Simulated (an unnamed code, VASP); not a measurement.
# Sn: VASP beside the unnamed code, part 2 of 3

Aim: how closely do two programs agree when they are given the same cell, functional and k mesh? The structure shown is the start of the unnamed-code relaxation below; VASP solves that cell, so the two are compared at the walk's first step.

VASP 6.6.1 and the unnamed code.

So far: Set-up; the unnamed code: relaxation, r2SCAN.

This is not the structure that Sn takes at ambient pressure and room temperature (diamond type or space group No. 141); it is a model or a phase of other conditions.

## 3. VASP: single point, r2SCAN, start cell

Level of this step: r2SCAN; plane waves and PAW (Sn_d) (VASP).

The same cell, functional, mesh and smearing now go to VASP, with its own data sets.

Lines of VASP's logs that name or quote its potential files are left out.

The input, INCAR:

```
SYSTEM = Sn
PREC = Accurate
ENCUT = 440
EDIFF = 1E-06
NELM = 120
ISMEAR = 0
SIGMA = 0.015
LREAL = .FALSE.
ALGO = Normal
METAGGA = R2SCAN
LASPH = .TRUE.
NBANDS = 20
LORBIT = 11
LWAVE = .FALSE.
LCHARG = .FALSE.
ISIF = 2
ISYM = 2
GGA_COMPAT = .FALSE.
LMIXTAU = .TRUE.
KPAR = 2
```

The input, POSCAR:

```
Sn
1.0
   -0.0676120000      3.2201890000      3.3274820000
    3.2201890000     -0.0676120000      3.3274820000
    3.1525770000      3.1525770000      0.0000000000
Sn
2
Direct
    0.4975568613      0.4975568613      0.5023803329
    0.7524431387      0.7524431387      0.7476191913
```

The input, KPOINTS:

```
Points of the shifted mesh
1728
Reciprocal
 0.0416666667  0.0416666667  0.0416666667 1
 0.0416666667  0.0416666667  0.1250000000 1
 0.0416666667  0.0416666667  0.2083333333 1
 0.0416666667  0.0416666667  0.2916666667 1
 0.0416666667  0.0416666667  0.3750000000 1
 0.0416666667  0.0416666667  0.4583333333 1
 0.0416666667  0.0416666667  0.5416666667 1
 0.0416666667  0.0416666667  0.6250000000 1
 0.0416666667  0.0416666667  0.7083333333 1
 0.0416666667  0.0416666667  0.7916666667 1
 0.0416666667  0.0416666667  0.8750000000 1
 0.0416666667  0.0416666667  0.9583333333 1
 0.0416666667  0.1250000000  0.0416666667 1
 0.0416666667  0.1250000000  0.1250000000 1
 0.0416666667  0.1250000000  0.2083333333 1
 0.0416666667  0.1250000000  0.2916666667 1
 0.0416666667  0.1250000000  0.3750000000 1
 0.0416666667  0.1250000000  0.4583333333 1
 0.0416666667  0.1250000000  0.5416666667 1
 0.0416666667  0.1250000000  0.6250000000 1
 0.0416666667  0.1250000000  0.7083333333 1
 0.0416666667  0.1250000000  0.7916666667 1
 0.0416666667  0.1250000000  0.8750000000 1
 0.0416666667  0.1250000000  0.9583333333 1
 0.0416666667  0.2083333333  0.0416666667 1
 0.0416666667  0.2083333333  0.1250000000 1
 0.0416666667  0.2083333333  0.2083333333 1
 0.0416666667  0.2083333333  0.2916666667 1
 0.0416666667  0.2083333333  0.3750000000 1
 0.0416666667  0.2083333333  0.4583333333 1
 0.0416666667  0.2083333333  0.5416666667 1
 0.0416666667  0.2083333333  0.6250000000 1
 0.0416666667  0.2083333333  0.7083333333 1
 0.0416666667  0.2083333333  0.7916666667 1
 0.0416666667  0.2083333333  0.8750000000 1
 0.0416666667  0.2083333333  0.9583333333 1
 0.0416666667  0.2916666667  0.0416666667 1
 0.0416666667  0.2916666667  0.1250000000 1
 0.0416666667  0.2916666667  0.2083333333 1
 0.0416666667  0.2916666667  0.2916666667 1
 0.0416666667  0.2916666667  0.3750000000 1
 0.0416666667  0.2916666667  0.4583333333 1
 0.0416666667  0.2916666667  0.5416666667 1
 0.0416666667  0.2916666667  0.6250000000 1
 0.0416666667  0.2916666667  0.7083333333 1
 0.0416666667  0.2916666667  0.7916666667 1
 0.0416666667  0.2916666667  0.8750000000 1
 0.0416666667  0.2916666667  0.9583333333 1
 0.0416666667  0.3750000000  0.0416666667 1
 0.0416666667  0.3750000000  0.1250000000 1
 0.0416666667  0.3750000000  0.2083333333 1
 0.0416666667  0.3750000000  0.2916666667 1
 0.0416666667  0.3750000000  0.3750000000 1
 0.0416666667  0.3750000000  0.4583333333 1
 0.0416666667  0.3750000000  0.5416666667 1
 0.0416666667  0.3750000000  0.6250000000 1
 0.0416666667  0.3750000000  0.7083333333 1
 0.0416666667  0.3750000000  0.7916666667 1
 0.0416666667  0.3750000000  0.8750000000 1
 0.0416666667  0.3750000000  0.9583333333 1
 0.0416666667  0.4583333333  0.0416666667 1
 0.0416666667  0.4583333333  0.1250000000 1
 0.0416666667  0.4583333333  0.2083333333 1
 0.0416666667  0.4583333333  0.2916666667 1
 0.0416666667  0.4583333333  0.3750000000 1
 0.0416666667  0.4583333333  0.4583333333 1
 0.0416666667  0.4583333333  0.5416666667 1
 0.0416666667  0.4583333333  0.6250000000 1
 0.0416666667  0.4583333333  0.7083333333 1
 0.0416666667  0.4583333333  0.7916666667 1
 0.0416666667  0.4583333333  0.8750000000 1
 0.0416666667  0.4583333333  0.9583333333 1
 0.0416666667  0.5416666667  0.0416666667 1
 0.0416666667  0.5416666667  0.1250000000 1
 0.0416666667  0.5416666667  0.2083333333 1
 0.0416666667  0.5416666667  0.2916666667 1
 0.0416666667  0.5416666667  0.3750000000 1
 0.0416666667  0.5416666667  0.4583333333 1
 0.0416666667  0.5416666667  0.5416666667 1
 0.0416666667  0.5416666667  0.6250000000 1
 0.0416666667  0.5416666667  0.7083333333 1
 0.0416666667  0.5416666667  0.7916666667 1
 0.0416666667  0.5416666667  0.8750000000 1
 0.0416666667  0.5416666667  0.9583333333 1
 0.0416666667  0.6250000000  0.0416666667 1
 0.0416666667  0.6250000000  0.1250000000 1
 0.0416666667  0.6250000000  0.2083333333 1
 0.0416666667  0.6250000000  0.2916666667 1
 0.0416666667  0.6250000000  0.3750000000 1
 0.0416666667  0.6250000000  0.4583333333 1
 0.0416666667  0.6250000000  0.5416666667 1
 0.0416666667  0.6250000000  0.6250000000 1
 0.0416666667  0.6250000000  0.7083333333 1
 0.0416666667  0.6250000000  0.7916666667 1
 0.0416666667  0.6250000000  0.8750000000 1
 0.0416666667  0.6250000000  0.9583333333 1
 0.0416666667  0.7083333333  0.0416666667 1
 0.0416666667  0.7083333333  0.1250000000 1
 0.0416666667  0.7083333333  0.2083333333 1
 0.0416666667  0.7083333333  0.2916666667 1
 0.0416666667  0.7083333333  0.3750000000 1
 0.0416666667  0.7083333333  0.4583333333 1
 0.0416666667  0.7083333333  0.5416666667 1
 0.0416666667  0.7083333333  0.6250000000 1
 0.0416666667  0.7083333333  0.7083333333 1
 0.0416666667  0.7083333333  0.7916666667 1
 0.0416666667  0.7083333333  0.8750000000 1
 0.0416666667  0.7083333333  0.9583333333 1
 0.0416666667  0.7916666667  0.0416666667 1
 0.0416666667  0.7916666667  0.1250000000 1
 0.0416666667  0.7916666667  0.2083333333 1
 0.0416666667  0.7916666667  0.2916666667 1
[... 1390 lines left out ...]
 0.8750000000  0.4583333333  0.1250000000 1
 0.8750000000  0.4583333333  0.2083333333 1
 0.8750000000  0.4583333333  0.2916666667 1
 0.8750000000  0.4583333333  0.3750000000 1
 0.8750000000  0.4583333333  0.4583333333 1
 0.8750000000  0.4583333333  0.5416666667 1
 0.8750000000  0.4583333333  0.6250000000 1
 0.8750000000  0.4583333333  0.7083333333 1
 0.8750000000  0.4583333333  0.7916666667 1
 0.8750000000  0.4583333333  0.8750000000 1
 0.8750000000  0.4583333333  0.9583333333 1
 0.8750000000  0.5416666667  0.0416666667 1
 0.8750000000  0.5416666667  0.1250000000 1
 0.8750000000  0.5416666667  0.2083333333 1
 0.8750000000  0.5416666667  0.2916666667 1
 0.8750000000  0.5416666667  0.3750000000 1
 0.8750000000  0.5416666667  0.4583333333 1
 0.8750000000  0.5416666667  0.5416666667 1
 0.8750000000  0.5416666667  0.6250000000 1
 0.8750000000  0.5416666667  0.7083333333 1
 0.8750000000  0.5416666667  0.7916666667 1
 0.8750000000  0.5416666667  0.8750000000 1
 0.8750000000  0.5416666667  0.9583333333 1
 0.8750000000  0.6250000000  0.0416666667 1
 0.8750000000  0.6250000000  0.1250000000 1
 0.8750000000  0.6250000000  0.2083333333 1
 0.8750000000  0.6250000000  0.2916666667 1
 0.8750000000  0.6250000000  0.3750000000 1
 0.8750000000  0.6250000000  0.4583333333 1
 0.8750000000  0.6250000000  0.5416666667 1
 0.8750000000  0.6250000000  0.6250000000 1
 0.8750000000  0.6250000000  0.7083333333 1
 0.8750000000  0.6250000000  0.7916666667 1
 0.8750000000  0.6250000000  0.8750000000 1
 0.8750000000  0.6250000000  0.9583333333 1
 0.8750000000  0.7083333333  0.0416666667 1
 0.8750000000  0.7083333333  0.1250000000 1
 0.8750000000  0.7083333333  0.2083333333 1
 0.8750000000  0.7083333333  0.2916666667 1
 0.8750000000  0.7083333333  0.3750000000 1
 0.8750000000  0.7083333333  0.4583333333 1
 0.8750000000  0.7083333333  0.5416666667 1
 0.8750000000  0.7083333333  0.6250000000 1
 0.8750000000  0.7083333333  0.7083333333 1
 0.8750000000  0.7083333333  0.7916666667 1
 0.8750000000  0.7083333333  0.8750000000 1
 0.8750000000  0.7083333333  0.9583333333 1
 0.8750000000  0.7916666667  0.0416666667 1
 0.8750000000  0.7916666667  0.1250000000 1
 0.8750000000  0.7916666667  0.2083333333 1
 0.8750000000  0.7916666667  0.2916666667 1
 0.8750000000  0.7916666667  0.3750000000 1
 0.8750000000  0.7916666667  0.4583333333 1
 0.8750000000  0.7916666667  0.5416666667 1
 0.8750000000  0.7916666667  0.6250000000 1
 0.8750000000  0.7916666667  0.7083333333 1
 0.8750000000  0.7916666667  0.7916666667 1
 0.8750000000  0.7916666667  0.8750000000 1
 0.8750000000  0.7916666667  0.9583333333 1
 0.8750000000  0.8750000000  0.0416666667 1
 0.8750000000  0.8750000000  0.1250000000 1
 0.8750000000  0.8750000000  0.2083333333 1
 0.8750000000  0.8750000000  0.2916666667 1
 0.8750000000  0.8750000000  0.3750000000 1
 0.8750000000  0.8750000000  0.4583333333 1
 0.8750000000  0.8750000000  0.5416666667 1
 0.8750000000  0.8750000000  0.6250000000 1
 0.8750000000  0.8750000000  0.7083333333 1
 0.8750000000  0.8750000000  0.7916666667 1
 0.8750000000  0.8750000000  0.8750000000 1
 0.8750000000  0.8750000000  0.9583333333 1
 0.8750000000  0.9583333333  0.0416666667 1
 0.8750000000  0.9583333333  0.1250000000 1
 0.8750000000  0.9583333333  0.2083333333 1
 0.8750000000  0.9583333333  0.2916666667 1
 0.8750000000  0.9583333333  0.3750000000 1
 0.8750000000  0.9583333333  0.4583333333 1
 0.8750000000  0.9583333333  0.5416666667 1
 0.8750000000  0.9583333333  0.6250000000 1
 0.8750000000  0.9583333333  0.7083333333 1
 0.8750000000  0.9583333333  0.7916666667 1
 0.8750000000  0.9583333333  0.8750000000 1
 0.8750000000  0.9583333333  0.9583333333 1
 0.9583333333  0.0416666667  0.0416666667 1
 0.9583333333  0.0416666667  0.1250000000 1
 0.9583333333  0.0416666667  0.2083333333 1
 0.9583333333  0.0416666667  0.2916666667 1
 0.9583333333  0.0416666667  0.3750000000 1
 0.9583333333  0.0416666667  0.4583333333 1
 0.9583333333  0.0416666667  0.5416666667 1
 0.9583333333  0.0416666667  0.6250000000 1
 0.9583333333  0.0416666667  0.7083333333 1
 0.9583333333  0.0416666667  0.7916666667 1
 0.9583333333  0.0416666667  0.8750000000 1
 0.9583333333  0.0416666667  0.9583333333 1
 0.9583333333  0.1250000000  0.0416666667 1
 0.9583333333  0.1250000000  0.1250000000 1
 0.9583333333  0.1250000000  0.2083333333 1
 0.9583333333  0.1250000000  0.2916666667 1
 0.9583333333  0.1250000000  0.3750000000 1
 0.9583333333  0.1250000000  0.4583333333 1
 0.9583333333  0.1250000000  0.5416666667 1
 0.9583333333  0.1250000000  0.6250000000 1
 0.9583333333  0.1250000000  0.7083333333 1
 0.9583333333  0.1250000000  0.7916666667 1
 0.9583333333  0.1250000000  0.8750000000 1
 0.9583333333  0.1250000000  0.9583333333 1
 0.9583333333  0.2083333333  0.0416666667 1
 0.9583333333  0.2083333333  0.1250000000 1
 0.9583333333  0.2083333333  0.2083333333 1
 0.9583333333  0.2083333333  0.2916666667 1
 0.9583333333  0.2083333333  0.3750000000 1
 0.9583333333  0.2083333333  0.4583333333 1
 0.9583333333  0.2083333333  0.5416666667 1
 0.9583333333  0.2083333333  0.6250000000 1
 0.9583333333  0.2083333333  0.7083333333 1
 0.9583333333  0.2083333333  0.7916666667 1
 0.9583333333  0.2083333333  0.8750000000 1
 0.9583333333  0.2083333333  0.9583333333 1
 0.9583333333  0.2916666667  0.0416666667 1
 0.9583333333  0.2916666667  0.1250000000 1
 0.9583333333  0.2916666667  0.2083333333 1
 0.9583333333  0.2916666667  0.2916666667 1
 0.9583333333  0.2916666667  0.3750000000 1
 0.9583333333  0.2916666667  0.4583333333 1
 0.9583333333  0.2916666667  0.5416666667 1
 0.9583333333  0.2916666667  0.6250000000 1
 0.9583333333  0.2916666667  0.7083333333 1
 0.9583333333  0.2916666667  0.7916666667 1
 0.9583333333  0.2916666667  0.8750000000 1
 0.9583333333  0.2916666667  0.9583333333 1
 0.9583333333  0.3750000000  0.0416666667 1
 0.9583333333  0.3750000000  0.1250000000 1
 0.9583333333  0.3750000000  0.2083333333 1
 0.9583333333  0.3750000000  0.2916666667 1
 0.9583333333  0.3750000000  0.3750000000 1
 0.9583333333  0.3750000000  0.4583333333 1
 0.9583333333  0.3750000000  0.5416666667 1
 0.9583333333  0.3750000000  0.6250000000 1
 0.9583333333  0.3750000000  0.7083333333 1
 0.9583333333  0.3750000000  0.7916666667 1
 0.9583333333  0.3750000000  0.8750000000 1
 0.9583333333  0.3750000000  0.9583333333 1
 0.9583333333  0.4583333333  0.0416666667 1
 0.9583333333  0.4583333333  0.1250000000 1
 0.9583333333  0.4583333333  0.2083333333 1
 0.9583333333  0.4583333333  0.2916666667 1
 0.9583333333  0.4583333333  0.3750000000 1
 0.9583333333  0.4583333333  0.4583333333 1
 0.9583333333  0.4583333333  0.5416666667 1
 0.9583333333  0.4583333333  0.6250000000 1
 0.9583333333  0.4583333333  0.7083333333 1
 0.9583333333  0.4583333333  0.7916666667 1
 0.9583333333  0.4583333333  0.8750000000 1
 0.9583333333  0.4583333333  0.9583333333 1
 0.9583333333  0.5416666667  0.0416666667 1
 0.9583333333  0.5416666667  0.1250000000 1
 0.9583333333  0.5416666667  0.2083333333 1
 0.9583333333  0.5416666667  0.2916666667 1
 0.9583333333  0.5416666667  0.3750000000 1
 0.9583333333  0.5416666667  0.4583333333 1
 0.9583333333  0.5416666667  0.5416666667 1
 0.9583333333  0.5416666667  0.6250000000 1
 0.9583333333  0.5416666667  0.7083333333 1
 0.9583333333  0.5416666667  0.7916666667 1
 0.9583333333  0.5416666667  0.8750000000 1
 0.9583333333  0.5416666667  0.9583333333 1
 0.9583333333  0.6250000000  0.0416666667 1
 0.9583333333  0.6250000000  0.1250000000 1
 0.9583333333  0.6250000000  0.2083333333 1
 0.9583333333  0.6250000000  0.2916666667 1
 0.9583333333  0.6250000000  0.3750000000 1
 0.9583333333  0.6250000000  0.4583333333 1
 0.9583333333  0.6250000000  0.5416666667 1
 0.9583333333  0.6250000000  0.6250000000 1
 0.9583333333  0.6250000000  0.7083333333 1
 0.9583333333  0.6250000000  0.7916666667 1
 0.9583333333  0.6250000000  0.8750000000 1
 0.9583333333  0.6250000000  0.9583333333 1
 0.9583333333  0.7083333333  0.0416666667 1
 0.9583333333  0.7083333333  0.1250000000 1
 0.9583333333  0.7083333333  0.2083333333 1
 0.9583333333  0.7083333333  0.2916666667 1
 0.9583333333  0.7083333333  0.3750000000 1
 0.9583333333  0.7083333333  0.4583333333 1
 0.9583333333  0.7083333333  0.5416666667 1
 0.9583333333  0.7083333333  0.6250000000 1
 0.9583333333  0.7083333333  0.7083333333 1
 0.9583333333  0.7083333333  0.7916666667 1
 0.9583333333  0.7083333333  0.8750000000 1
 0.9583333333  0.7083333333  0.9583333333 1
 0.9583333333  0.7916666667  0.0416666667 1
 0.9583333333  0.7916666667  0.1250000000 1
 0.9583333333  0.7916666667  0.2083333333 1
 0.9583333333  0.7916666667  0.2916666667 1
 0.9583333333  0.7916666667  0.3750000000 1
 0.9583333333  0.7916666667  0.4583333333 1
 0.9583333333  0.7916666667  0.5416666667 1
 0.9583333333  0.7916666667  0.6250000000 1
 0.9583333333  0.7916666667  0.7083333333 1
 0.9583333333  0.7916666667  0.7916666667 1
 0.9583333333  0.7916666667  0.8750000000 1
 0.9583333333  0.7916666667  0.9583333333 1
 0.9583333333  0.8750000000  0.0416666667 1
 0.9583333333  0.8750000000  0.1250000000 1
 0.9583333333  0.8750000000  0.2083333333 1
 0.9583333333  0.8750000000  0.2916666667 1
 0.9583333333  0.8750000000  0.3750000000 1
 0.9583333333  0.8750000000  0.4583333333 1
 0.9583333333  0.8750000000  0.5416666667 1
 0.9583333333  0.8750000000  0.6250000000 1
 0.9583333333  0.8750000000  0.7083333333 1
 0.9583333333  0.8750000000  0.7916666667 1
 0.9583333333  0.8750000000  0.8750000000 1
 0.9583333333  0.8750000000  0.9583333333 1
 0.9583333333  0.9583333333  0.0416666667 1
 0.9583333333  0.9583333333  0.1250000000 1
 0.9583333333  0.9583333333  0.2083333333 1
 0.9583333333  0.9583333333  0.2916666667 1
 0.9583333333  0.9583333333  0.3750000000 1
 0.9583333333  0.9583333333  0.4583333333 1
 0.9583333333  0.9583333333  0.5416666667 1
 0.9583333333  0.9583333333  0.6250000000 1
 0.9583333333  0.9583333333  0.7083333333 1
 0.9583333333  0.9583333333  0.7916666667 1
 0.9583333333  0.9583333333  0.8750000000 1
 0.9583333333  0.9583333333  0.9583333333 1
```

The projector-augmented-wave data sets are Sn_d (PBE family, release 64).

On the command line:

```sh
> mpirun -np 2 vasp_std
```

Log:

```text
[banner, memory and clock lines left out]
running    2 mpi-ranks, on    1 nodes
 distrk:  each k-point on    1 cores,    2 groups
 distr:  one band on    1 cores,    1 groups

 POSCAR found type information on POSCAR Sn
 POSCAR found :  1 types and       2 ions
|                                                                             |
|               ----> ADVICE to this user running VASP <----                  |
|                                                                             |
|     You enforced a specific xc type in the INCAR file but a different       |
|     [... a line on the potential file left out ...]
|     I HOPE YOU KNOW WHAT YOU ARE DOING!                                     |
|                                                                             |

 LDA part: xc-table for (None), standard interpolation
 POSCAR, INCAR and KPOINTS ok, starting setup
 FFT: planning ... GRIDC
 FFT: planning ... GRID_SOFT
 FFT: planning ... GRID
 WAVECAR not read
 entering main loop
       N       E                     dE             d eps       ncg     rms          rms(c)
DAV:   1     0.173379939093E+03    0.17338E+03   -0.14254E+04 69576   0.190E+03
DAV:   2    -0.306108491520E+02   -0.20399E+03   -0.20030E+03 69380   0.427E+02
DAV:   3    -0.529472720643E+02   -0.22336E+02   -0.22219E+02 79228   0.142E+02
DAV:   4    -0.536613565589E+02   -0.71408E+00   -0.71375E+00 78292   0.288E+01
DAV:   5    -0.536883939786E+02   -0.27037E-01   -0.27037E-01 98852   0.531E+00    0.485E+00
DAV:   6    -0.496134448842E+02    0.40749E+01   -0.13277E+00 73760   0.194E+01    0.232E+00
DAV:   7    -0.489813811502E+02    0.63206E+00   -0.46646E-01 71940   0.800E+00    0.882E-01
DAV:   8    -0.495371148958E+02   -0.55573E+00   -0.36043E-01 69308   0.539E+00    0.392E-01
DAV:   9    -0.494599865500E+02    0.77128E-01   -0.24435E-02 77536   0.131E+00    0.247E-01
DAV:  10    -0.494574166518E+02    0.25699E-02   -0.53084E-03 71032   0.704E-01    0.204E-01
DAV:  11    -0.494612138922E+02   -0.37972E-02   -0.56522E-03 70960   0.752E-01    0.325E-02
DAV:  12    -0.494673064599E+02   -0.60926E-02   -0.20608E-03 69896   0.518E-01    0.235E-02
DAV:  13    -0.494678244100E+02   -0.51795E-03   -0.10315E-04 81376   0.928E-02    0.187E-02
DAV:  14    -0.494687663943E+02   -0.94198E-03   -0.22133E-04 69732   0.144E-01    0.581E-03
DAV:  15    -0.494689209105E+02   -0.15452E-03   -0.64213E-05 70384   0.657E-02    0.305E-03
DAV:  16    -0.494689202801E+02    0.63038E-06   -0.37019E-06 63800   0.208E-02
   1 F= -.49468920E+02 E0= -.49468906E+02  d E =-.279286E-04
```

(Part 2 of 3 ends here.)

[Lines on the potential files, build, host, timing and source positions are cut from VASP's logs without a mark.]

[Logs are printed without paths, hosts, clocks, repeated set-up lines and the standing remarks that a program may print on its own settings, such as how far it seeks lower states.]

[Hosts, paths, dates, database ids (printed as entryN), source tags and the programs' standing remarks are cut or masked in the printed files.]

[VASP runs that did not converge can be left out without a line of their own.]
